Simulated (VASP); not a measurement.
# Bi2Se3 (R-3m) in VASP: single point with LDA

Aim: the single point of Bi2Se3 with LDA.

All numbers are computed with VASP 6.6.1; they aren't measurements. Logs are shortened: lines on timing, memory, paths and dates and some standing lists are left out, and cuts for length are marked.

**1. The cell of the first run**

The structure is trigonal, space group R-3m (No. 166). The conventional cell has a = 4.191 Å, b = 4.191 Å, c = 29.929 Å, α = 90.00°, β = 90.00°, γ = 120.00°. Within 3.8 Å of Bi (site symmetry 3m) lie 6 Se at 2.89 to 3.11 Å. Se (site symmetry -3m) has 6 Bi at 3.11 Å within 4.1 Å. Se (site symmetry 3m) has 3 Bi at 2.89 Å within 3.8 Å.

**2. Single point, LDA**

File INCAR:

```
  PREC = Accurate
  ENCUT = 520
  EDIFF = 1E-6
  ISMEAR = -1
  SIGMA = 0.02
  LREAL = F
  LASPH = T
  NELM = 100
  ALGO = Normal
  ISIF = 2
  LWAVE = F
  LCHARG = T
  LELF = T
  LVHAR = T
  NBANDS = 32
```

File KPOINTS:

```
Automatic mesh
0
Gamma
  6 6 6
```

File POSCAR:

```
Bi2Se3
1.0
    2.0956832629      1.2099432960      9.9762290674
   -2.0956832629      1.2099432960      9.9762290674
    0.0000000000     -2.4198865920      9.9762290674
Bi Se
2 3
Direct
    0.3984350000      0.3984350000      0.3984350000
    0.6015650000      0.6015650000      0.6015650000
    0.0000000000      0.0000000000      0.0000000000
    0.2157150000      0.2157150000      0.2157150000
    0.7842850000      0.7842850000      0.7842850000
```

Potentials or basis: VASP PAW LDA potentials, release 64 (Bi_d, Se).

Command:

```console
> cat potpaw_LDA.64/Bi_d/POTCAR potpaw_LDA.64/Se/POTCAR > POTCAR
> mpirun -np 1 vasp_std > vasp.out
```

OUTCAR:

```text
PREC = Accurate
   ENCUT = 520
   EDIFF = 1E-6
   ISMEAR = -1
   LREAL = F
   LASPH = T
   NELM = 100
   ISIF = 2

 ion  position               nearest neighbor table
   1  0.398  0.398  0.398-   5 2.89   5 2.89   5 2.89   3 3.11   3 3.11   3 3.11
   2  0.602  0.602  0.602-   4 2.89   4 2.89   4 2.89   3 3.11   3 3.11   3 3.11
   3  0.000  0.000  0.000-   2 3.11   2 3.11   1 3.11   1 3.11   2 3.11   1 3.11
   4  0.216  0.216  0.216-   2 2.89   2 2.89   2 2.89
   5  0.784  0.784  0.784-   1 2.89   1 2.89   1 2.89

  LATTYP: Found a trigonal (rhomboedric) cell.
 ALAT       =    10.2655247076
 COS(alpha) =     0.9166474328

  Lattice vectors:

 A1 = (   2.0956832629,   1.2099432960,   9.9762290674)
 A2 = (  -2.0956832629,   1.2099432960,   9.9762290674)
 A3 = (   0.0000000000,  -2.4198865920,   9.9762290674)

Analysis of symmetry for initial positions (statically):
=====================================================================
 Subroutine PRICEL returns:
 Original cell was already a primitive cell.

 Routine SETGRP: Setting up the symmetry group for a
 trigonal (rhombohedral) supercell.

 Subroutine GETGRP returns: Found 12 space group operations
 (whereof 12 operations were pure point group operations)
 out of a pool of 12 trial point group operations.

The static configuration has the point symmetry D_3d.

Analysis of symmetry for dynamics (positions and initial velocities):
=====================================================================
 Subroutine PRICEL returns:
 Original cell was already a primitive cell.

 Routine SETGRP: Setting up the symmetry group for a
 trigonal (rhombohedral) supercell.

 Subroutine GETGRP returns: Found 12 space group operations
 (whereof 12 operations were pure point group operations)
 out of a pool of 12 trial point group operations.

The dynamic configuration has the point symmetry D_3d.

 Subroutine INISYM returns: Found 12 space group operations
 (whereof 12 operations are pure point group operations),
 and found     1 'primitive' translations

----------------------------------------------------------------------------------------

                                     Primitive cell

  volume of cell :     151.7778

  direct lattice vectors                    reciprocal lattice vectors
[... 86 lines left out ...]
   ICHARG =      2    charge: 1-file 2-atom 10-const
   ISPIN  =      1    spin polarized calculation?
   LNONCOLLINEAR =      F non collinear calculations
   LSORBIT =      F    spin-orbit coupling
   LASPH  =      T    aspherical Exc in radial PAW
   ENCUT  =  520.0 eV  38.22 Ry    6.18 a.u.  19.09 19.09 19.09*2*pi/ulx,y,z
   NELM   =    100;   NELMIN=  2; NELMDL= -5     # of ELM steps
   EDIFF  = 0.1E-05   stopping-criterion for ELM
   LREAL  =      F    real-space projection
   EDIFFG = 0.1E-04   stopping-criterion for IOM
   NSW    =      0    number of steps for IOM
   IBRION =     -1    ionic relax: 0-MD 1-quasi-New 2-CG
   NFREE  =      0    steps in history (QN), initial steepest desc. (CG)
   ISIF   =      2    stress and relaxation
   ISYM   =      2    0-nonsym 1-usesym 2-fastsym
   POTIM  = 0.5000    time-step for ionic-motion
   TEBEG  =    0.0;   TEEND  =   0.0 temperature during run
   PSTRESS=    0.0 pullay stress
   NELECT =      48.0000    total number of electrons
   NUPDOWN=      -1.0000    fix difference up-down
   EMIN   =  10.00;   EMAX   =-10.00  energy-range for DOS
   EFERMI =   0.00;   METHOD = LEGACY
   ISMEAR =    -1;   SIGMA  =   0.02  broadening in eV -4-tet -1-fermi 0-gaus
   EFERMI_NEDOS =   21; number of points for ismear=-14 and -15
   IALGO  =     38    algorithm
   IMIX   =      4    mixing-type and parameters
     AMIX     =   0.40;   BMIX     =  1.00
     AMIX_MAG =   1.60;   BMIX_MAG =  1.00
  volume/ion in A,a.u.               =      30.36       204.85
  Fermi-wavevector in a.u.,A,eV,Ry     =   1.115370  2.107745 16.926345  1.244051
  Thomas-Fermi vector in A             =   2.251974
   LORBIT       =      0    0 simple, 1 ext, 2 COOP (PROOUT), +10 PAW based schemes
   GGA     = CA    functional components
   LHFCALC =     F    Hartree Fock is set to
   AEXX    =    0.0000 exact exchange contribution
   IVDW    =     0    specifies the selected vdW correction
   LEPSILON=     F    determine dielectric tensor
   LRPA    =     F    only Hartree local field effects (RPA)
 non-spin polarized calculation
  energy-cutoff  :      520.00
  volume of cell :      151.78
 maximum number of plane-waves:      4111
 NGX is ok and might be reduce to    80
   NGX = 39   NGY = 39   NGZ = 39

 number of electron      48.0000001 magnetization

 Free energy of the ion-electron system (eV)
  ---------------------------------------------------
  ext. energy  EPLUGINS =         0.00000000
  ---------------------------------------------------
  free energy    TOTEN  =       -23.26005720 eV

  energy without entropy =      -23.26005575  energy(sigma->0) =      -23.26005647

 E-fermi :   4.0584     XC(G=0):  -9.4688

 val. band max:        3.9038740990   @ k =   0.0000   0.0000   0.0000
 cond. band min:       4.2129754456   @ k =   0.0000   0.0000   0.0000
 fundamental gap:      0.3091013466
 Fermi energy:         4.0584221109

 k-point     1 :       0.0000    0.0000    0.0000
  band No.  band energies     occupation
      1     -18.9238      2.00000
      2     -18.9238      2.00000
      3     -18.9221      2.00000
      4     -18.9221      2.00000
      5     -18.9136      2.00000
      6     -18.9114      2.00000
[... 829 lines left out ...]
     31       8.8455      0.00000
     32      10.4708      0.00000

 [... further k-points ...]
[... 5 lines left out ...]
  --------------------------------------------------------------------------------------
  -------------------------------------------------------------------------------------
  Total       -3.5498327     -3.5498327     -3.5718239      0.0000000      0.0000000      0.0000000
  in kB      -37.4722825    -37.4722825    -37.7044230      0.0000000      0.0000000      0.0000000
  external PRESSURE =     -37.5496626 kB  Pullay stress =       0.0000000 kB

 VOLUME and BASIS-vectors are now :
 -----------------------------------------------------------------------------
  energy-cutoff  :      520.00
  volume of cell :      151.78
      direct lattice vectors                 reciprocal lattice vectors
     2.095683263  1.209943296  9.976229067     0.238585672  0.137747502  0.033412759
    -2.095683263  1.209943296  9.976229067    -0.238585672  0.137747502  0.033412759
     0.000000000 -2.419886592  9.976229067     0.000000000 -0.275495004  0.033412759

 POSITION                                       TOTAL-FORCE (eV/Angst)
 -----------------------------------------------------------------------------------
      0.00000      0.00000     11.92464         0.000000      0.000000      0.015397
      0.00000      0.00000     18.00405         0.000000      0.000000     -0.015397
      0.00000      0.00000      0.00000         0.000000      0.000000     -0.000000
      0.00000      0.00000      6.45607         0.000000     -0.000000      0.247065
      0.00000      0.00000     23.47262         0.000000     -0.000000     -0.247065
 -----------------------------------------------------------------------------------
    total drift:                                0.000000     -0.000000      0.000000

  FREE ENERGIE OF THE ION-ELECTRON SYSTEM (eV)
  ---------------------------------------------------
  free  energy   TOTEN  =       -23.2600571954 eV

  energy  without entropy=      -23.2600557488  energy(sigma->0) =      -23.26005647
```

stdout:

```text
POSCAR found type information on POSCAR BiSe
 POSCAR found :  2 types and       5 ions
 scaLAPACK will be used
 LDA part: xc-table for (Slater(with rela. corr.)+CA(PZ))
 , standard interpolation
 POSCAR, INCAR and KPOINTS ok, starting setup
 FFT: planning ... GRIDC
 FFT: planning ... GRID_SOFT
 FFT: planning ... GRID
 WAVECAR not read
 entering main loop
```

Run time: 29 min. Hardware: 1 thread of Intel Xeon Platinum 8488C (Sapphire Rapids), shared host; peak memory 0.7 GiB.

Results:

```
Free energy            : -23.2601 eV
Pressure               : -3.8 GPa
Largest force          : 0.247 eV/Å
Band gap on the k mesh : 0.31 eV, direct
```

Forces on the atoms (eV/Å):
```
Bi   0.000  0.000  0.015
Bi   0.000  0.000 -0.015
Se   0.000  0.000  0.000
Se   0.000  0.000  0.247
Se   0.000  0.000 -0.247
```

Caveat: spin-orbit coupling is left out, which moves the levels of the heavy elements. A k mesh can miss the band edges.
